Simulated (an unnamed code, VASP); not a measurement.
# Cross-check of MgO between VASP and the unnamed code, part 2 of 3

Aim: how closely do two programs agree when they are given the same cell, functional and k mesh? The cell is taken from a series of VASP runs on this material, whose earlier steps may have relaxed, scaled or displaced it; both programs get it as it stands.

VASP 6.6.1 and the unnamed code.

So far: The starting structure; the unnamed code: zone-centre phonons, PBEsol.

## (3) VASP: zone-centre phonons, PBEsol

Level of this step: PBEsol; plane waves and PAW (Mg, O) (VASP).

The same cell, functional and mesh now go to VASP, with its own data sets and cutoff.

Lines of VASP's logs that name or quote its potential files are left out.

The input, INCAR:

```
SYSTEM = MgO
PREC = Accurate
ENCUT = 520
EDIFF = 1E-08
NELM = 100
ISMEAR = 0
SIGMA = 0.02
LREAL = .FALSE.
ALGO = Normal
GGA = PS
NBANDS = 10
LORBIT = 11
LWAVE = .FALSE.
LCHARG = .FALSE.
KPAR = 4
IBRION = 8
LEPSILON = .TRUE.
```

The input, POSCAR:

```
MgO
1.0
    2.9380209520      0.0000000000      0.0000000000
   -1.4690104760      2.5444007810      0.0000000000
    0.0000000000      0.0000000000      2.6796800000
Mg O
1 1
Direct
    0.0000000000      0.0000000000      0.0000000000
    0.3333333330      0.6666666670      0.5000000000
```

The input, KPOINTS:

```
Automatic mesh
0
Gamma
16 16 14
0 0 0
```

PAW data sets: Mg and O (PBE family, release 64).

Started as:

```console
mpirun -np 4 vasp_std
```

What it wrote:

```text
[banner, memory and clock lines left out]
running    4 mpi-ranks, on    1 nodes
 distrk:  each k-point on    1 cores,    4 groups
 distr:  one band on    1 cores,    1 groups

 POSCAR found type information on POSCAR MgO
 POSCAR found :  2 types and       2 ions
|                                                                             |
|               ----> ADVICE to this user running VASP <----                  |
|                                                                             |
|     You enforced a specific xc type in the INCAR file but a different       |
|     [... a line on the potential file left out ...]
|     I HOPE YOU KNOW WHAT YOU ARE DOING!                                     |
|                                                                             |

 LDA part: xc-table for (Slater+PW92), standard interpolation
 POSCAR, INCAR and KPOINTS ok, starting setup
 FFT: planning ... GRIDC
 FFT: planning ... GRID_SOFT
 FFT: planning ... GRID
 WAVECAR not read
 entering main loop
       N       E                     dE             d eps       ncg     rms          rms(c)
DAV:   1     0.135605462205E+02    0.13561E+02   -0.46394E+03  5592   0.705E+02
DAV:   2    -0.127999226786E+02   -0.26360E+02   -0.25395E+02  5416   0.137E+02
DAV:   3    -0.133809034498E+02   -0.58098E+00   -0.58057E+00  5762   0.187E+01
DAV:   4    -0.133822836258E+02   -0.13802E-02   -0.13801E-02  5348   0.104E+00
DAV:   5    -0.133822883058E+02   -0.46800E-05   -0.46800E-05  5602   0.598E-02    0.682E+00
DAV:   6    -0.118846187951E+02    0.14977E+01   -0.89300E+00  4892   0.171E+01    0.238E+00
DAV:   7    -0.118414647906E+02    0.43154E-01   -0.75116E-02  5222   0.257E+00    0.134E+00
DAV:   8    -0.118169621881E+02    0.24503E-01   -0.36699E-02  4914   0.216E+00    0.237E-01
DAV:   9    -0.118167541989E+02    0.20799E-03   -0.19553E-04  5768   0.114E-01    0.184E-01
DAV:  10    -0.118166144809E+02    0.13972E-03   -0.62958E-04  5040   0.217E-01    0.151E-02
DAV:  11    -0.118166131863E+02    0.12946E-05   -0.11914E-05  5240   0.225E-02    0.604E-03
DAV:  12    -0.118166139654E+02   -0.77910E-06   -0.67545E-07  5314   0.716E-03    0.519E-04
DAV:  13    -0.118166141078E+02   -0.14244E-06   -0.42318E-08  5348   0.129E-03    0.162E-04
DAV:  14    -0.118166141392E+02   -0.31341E-07   -0.90454E-10  2692   0.215E-04    0.279E-05
DAV:  15    -0.118166141476E+02   -0.84469E-08   -0.41454E-11  2558   0.662E-05
   1 F= -.11816614E+02 E0= -.11816614E+02  d E =-.303582E-49
 Linear response reoptimize wavefunctions to high precision
DAV:   1    -0.118166141490E+02   -0.14040E-08   -0.31659E-12  2752   0.156E-05
DAV:   2    -0.118166141490E+02    0.80718E-11   -0.66384E-13  2540   0.479E-06
 Linear response G [H, r] |phi>, progress :
  Direction:   1
       N       E                     dE             d eps       ncg     rms
RMM:   1    -0.279364681399E+02   -0.27936E+02    0.49563E+01 11167   0.500E+01
RMM:   2    -0.272335457551E+02    0.70292E+00   -0.68697E-01  7724   0.674E+00
RMM:   3    -0.272358268334E+02   -0.22811E-02   -0.44636E-03  7989   0.426E-01
RMM:   4    -0.272358740835E+02   -0.47250E-04   -0.56851E-05  8453   0.398E-02
RMM:   5    -0.272358742752E+02   -0.19166E-06   -0.24445E-07  8610   0.363E-03
RMM:   6    -0.272358742912E+02   -0.16054E-07   -0.23715E-08  8348   0.412E-04
RMM:   7    -0.272358742923E+02   -0.11087E-08   -0.36730E-08  6463   0.101E-04
 Linear response G [H, r] |phi>, progress :
  Direction:   2
       N       E                     dE             d eps       ncg     rms
RMM:   1    -0.300634086722E+02   -0.30063E+02    0.19174E+01 11019   0.497E+01
RMM:   2    -0.302607859856E+02   -0.19738E+00   -0.57693E-01  7725   0.625E+00
RMM:   3    -0.302631004310E+02   -0.23144E-02   -0.39615E-03  8007   0.406E-01
RMM:   4    -0.302631784814E+02   -0.78050E-04   -0.45540E-05  8534   0.369E-02
RMM:   5    -0.302631793190E+02   -0.83760E-06   -0.64199E-07  8704   0.334E-03
RMM:   6    -0.302631792945E+02    0.24561E-07   -0.60311E-08  8395   0.355E-04
RMM:   7    -0.302631792899E+02    0.45505E-08   -0.79638E-09  6451   0.826E-05
 Linear response G [H, r] |phi>, progress :
  Direction:   3
       N       E                     dE             d eps       ncg     rms
RMM:   1    -0.288423945515E+02   -0.28842E+02    0.30352E+01 10426   0.473E+01
RMM:   2    -0.287203069352E+02    0.12209E+00   -0.49503E-01  7716   0.558E+00
RMM:   3    -0.287224306579E+02   -0.21237E-02   -0.29267E-03  7923   0.361E-01
RMM:   4    -0.287224956123E+02   -0.64954E-04   -0.71311E-05  8597   0.378E-02
RMM:   5    -0.287224949570E+02    0.65528E-06   -0.14020E-06  8637   0.364E-03
RMM:   6    -0.287224948776E+02    0.79398E-07   -0.84549E-08  8215   0.435E-04
RMM:   7    -0.287224948705E+02    0.71273E-08   -0.55813E-09  6484   0.907E-05
 Linear response to external field (no local field effect), progress :
  Direction:   1
[...]
RMM:   2    -0.121963083654E+00   -0.29805E-02   -0.11012E-03  7661   0.234E-01
RMM:   3    -0.121966517202E+00   -0.34335E-05   -0.38203E-06  7926   0.136E-02
RMM:   4    -0.121966540697E+00   -0.23494E-07   -0.18850E-08  8059   0.113E-03
RMM:   5    -0.121966541288E+00   -0.59108E-09    0.15892E-10  6845   0.107E-04
 change of polarisation eV/A/(eV/A) component  1 :     0.244    -0.078    -0.024
[...]
RMM:   3    -0.137863455222E+00    0.27080E-02   -0.15263E-03 18454   0.304E-01    0.340E-01
RMM:   4    -0.145095498648E+00   -0.72320E-02   -0.28546E-03 18570   0.432E-01    0.326E-02
RMM:   5    -0.145862797835E+00   -0.76730E-03   -0.32251E-05 19566   0.511E-02    0.664E-03
RMM:   6    -0.145978532352E+00   -0.11573E-03   -0.31142E-07 20203   0.506E-03    0.250E-03
RMM:   7    -0.146004780620E+00   -0.26248E-04   -0.83041E-08 20032   0.243E-03    0.184E-04
RMM:   8    -0.146005684724E+00   -0.90410E-06    0.36487E-08 20688   0.306E-04    0.913E-05
RMM:   9    -0.146005725364E+00   -0.40640E-07    0.53797E-08 17556   0.123E-04    0.118E-05
RMM:  10    -0.146005746077E+00   -0.20713E-07   -0.59414E-11 10438   0.237E-05    0.339E-06
 change of polarisation eV/A/(eV/A) component  2 :    -0.023     0.268    -0.027
 dielectric tensor                  component  2 :    -0.203     3.422    -0.241
 Linear response to external field, progress :
  Direction:   3
       N       E                     dE             d eps       ncg     rms          rms(c)
RMM:   1    -0.140923366067E+00   -0.14092E+00   -0.49493E-01 16434   0.163E+00
RMM:   2    -0.145480677088E+00   -0.45573E-02   -0.15286E-03 11536   0.227E-01    0.591E-01
RMM:   3    -0.142092525797E+00    0.33882E-02   -0.15466E-03 11561   0.305E-01    0.348E-01
RMM:   4    -0.149061434309E+00   -0.69689E-02   -0.29694E-03 11519   0.426E-01    0.321E-02
RMM:   5    -0.149701433612E+00   -0.64000E-03   -0.31745E-05 12237   0.509E-02    0.654E-03
RMM:   6    -0.149808113000E+00   -0.10668E-03   -0.33629E-07 12590   0.483E-03    0.244E-03
RMM:   7    -0.149821773669E+00   -0.13661E-04   -0.96456E-08 12344   0.240E-03    0.213E-04
RMM:   8    -0.149822164034E+00   -0.39036E-06    0.22490E-08 12933   0.416E-04    0.111E-04
RMM:   9    -0.149821897250E+00    0.26678E-06    0.30375E-08 11198   0.157E-04    0.654E-06
 change of polarisation eV/A/(eV/A) component  3 :    -0.005    -0.038     0.275
 dielectric tensor                  component  3 :    -0.049    -0.348     3.487
 Linear response DOF=           4
 Linear response progress:
  Degree of freedom:   1/  4
       N       E                     dE             d eps       ncg     rms          rms(c)
RMM:   1    -0.186005844687E-02   -0.18601E-02   -0.77051E-04 45147   0.506E-01
RMM:   2    -0.181344874328E-02    0.46610E-04   -0.12266E-04 31526   0.857E-02    0.322E-02
RMM:   3    -0.179562888444E-02    0.17820E-04   -0.10865E-05 33472   0.251E-02    0.178E-02
RMM:   4    -0.179807470830E-02   -0.24458E-05   -0.11346E-05 33429   0.257E-02    0.314E-03
RMM:   5    -0.179918628996E-02   -0.11116E-05   -0.18191E-07 34107   0.421E-03    0.342E-04
RMM:   6    -0.179917806310E-02    0.82269E-08    0.57059E-09 34018   0.391E-04    0.150E-04
 first order change of Fermi-energy  -0.16741E-01
 force on displaced ion       1 direction 1 :  -3.318  -0.000   0.000
 Born effective charge ion    1 direction 1 :   1.981   0.000   0.000
 Linear response progress:
  Degree of freedom:   2/  4
       N       E                     dE             d eps       ncg     rms          rms(c)
RMM:   1    -0.202956648209E-02   -0.20296E-02    0.24795E-03 15378   0.569E-01
RMM:   2    -0.209584529021E-02   -0.66279E-04   -0.11885E-04 11072   0.825E-02    0.311E-02
RMM:   3    -0.207496825441E-02    0.20877E-04   -0.14527E-05 11651   0.274E-02    0.165E-02
RMM:   4    -0.207572497563E-02   -0.75672E-06   -0.12277E-05 11755   0.246E-02    0.341E-03
RMM:   5    -0.207583258722E-02   -0.10761E-06   -0.20556E-07 11958   0.374E-03    0.378E-04
RMM:   6    -0.207553750102E-02    0.29509E-06   -0.18937E-09 12136   0.336E-04    0.151E-04
RMM:   7    -0.207539098509E-02    0.14652E-06   -0.10249E-09 12279   0.231E-04    0.244E-05
RMM:   8    -0.207541150219E-02   -0.20517E-07   -0.72005E-10 12555   0.199E-05    0.368E-06
RMM:   9    -0.207540909567E-02    0.24065E-08    0.30161E-10 11804   0.471E-06    0.840E-07
 first order change of Fermi-energy   0.78883E-04
 force on displaced ion       1 direction 3 :   0.000  -0.000  -3.392
 Born effective charge ion    1 direction 3 :   0.000  -0.000   2.092
 Linear response progress:
  Degree of freedom:   3/  4
       N       E                     dE             d eps       ncg     rms          rms(c)
RMM:   1    -0.354485619900E+00   -0.35449E+00    0.38158E-01 38044   0.421E+00
RMM:   2    -0.355044628837E+00   -0.55901E-03   -0.18307E-03 33179   0.337E-01    0.118E-01
RMM:   3    -0.356315445599E+00   -0.12708E-02   -0.28889E-04 31906   0.124E-01    0.652E-02
RMM:   4    -0.358227508467E+00   -0.19121E-02   -0.30841E-04 30643   0.131E-01    0.170E-02
RMM:   5    -0.358189368449E+00    0.38140E-04   -0.48443E-06 34830   0.212E-02    0.163E-03
RMM:   6    -0.358182818141E+00    0.65503E-05   -0.47056E-08 36496   0.183E-03    0.921E-04
RMM:   7    -0.358174438718E+00    0.83794E-05   -0.17377E-08 36377   0.774E-04    0.688E-05
RMM:   8    -0.358174461927E+00   -0.23208E-07   -0.31121E-08 36759   0.598E-05    0.255E-05
RMM:   9    -0.358174530313E+00   -0.68387E-07   -0.34748E-09 37225   0.449E-05    0.256E-06
RMM:  10    -0.358174535570E+00   -0.52563E-08   -0.30344E-08 34254   0.780E-06    0.961E-07
 first order change of Fermi-energy   0.17545E-01
 force on displaced ion       2 direction 1 :  -3.322  -0.000   0.000
 Born effective charge ion    2 direction 1 :  -1.982  -0.000   0.000
 Linear response progress:
  Degree of freedom:   4/  4
       N       E                     dE             d eps       ncg     rms          rms(c)
RMM:   1    -0.352668234579E+00   -0.35267E+00    0.38632E-01 13053   0.416E+00
RMM:   2    -0.354041080298E+00   -0.13728E-02   -0.19896E-03 11721   0.329E-01    0.123E-01
RMM:   3    -0.355320375451E+00   -0.12793E-02   -0.28032E-04 11148   0.123E-01    0.689E-02
RMM:   4    -0.357307854244E+00   -0.19875E-02   -0.30812E-04 10763   0.133E-01    0.170E-02
RMM:   5    -0.357261381534E+00    0.46473E-04   -0.53970E-06 12166   0.216E-02    0.179E-03
RMM:   6    -0.357251028478E+00    0.10353E-04   -0.43917E-08 12760   0.183E-03    0.968E-04
RMM:   7    -0.357241638912E+00    0.93896E-05   -0.52776E-09 12554   0.758E-04    0.615E-05
RMM:   8    -0.357241633995E+00    0.49169E-08    0.19572E-09 13015   0.590E-05    0.247E-05
 first order change of Fermi-energy   0.27334E-03
 force on displaced ion       2 direction 3 :  -0.000  -0.000  -3.384
 Born effective charge ion    2 direction 3 :   0.000   0.000  -2.093
 Born effective charges drift removed
 Linear response finished
```

Hardware: 4 MPI ranks of Intel Xeon 6975P-C (Granite Rapids), shared host.

(Continued in part 3 of 3.)

[Lines on the potential files, build, host, timing and source positions are cut from VASP's logs without a mark.]

[Logs are printed without paths, hosts, clocks, repeated set-up lines and the standing remarks that a program may print on its own settings, such as how far it seeks lower states.]

[Hosts, paths, dates, database ids (printed as entryN), source tags and the programs' standing remarks are cut or masked in the printed files.]
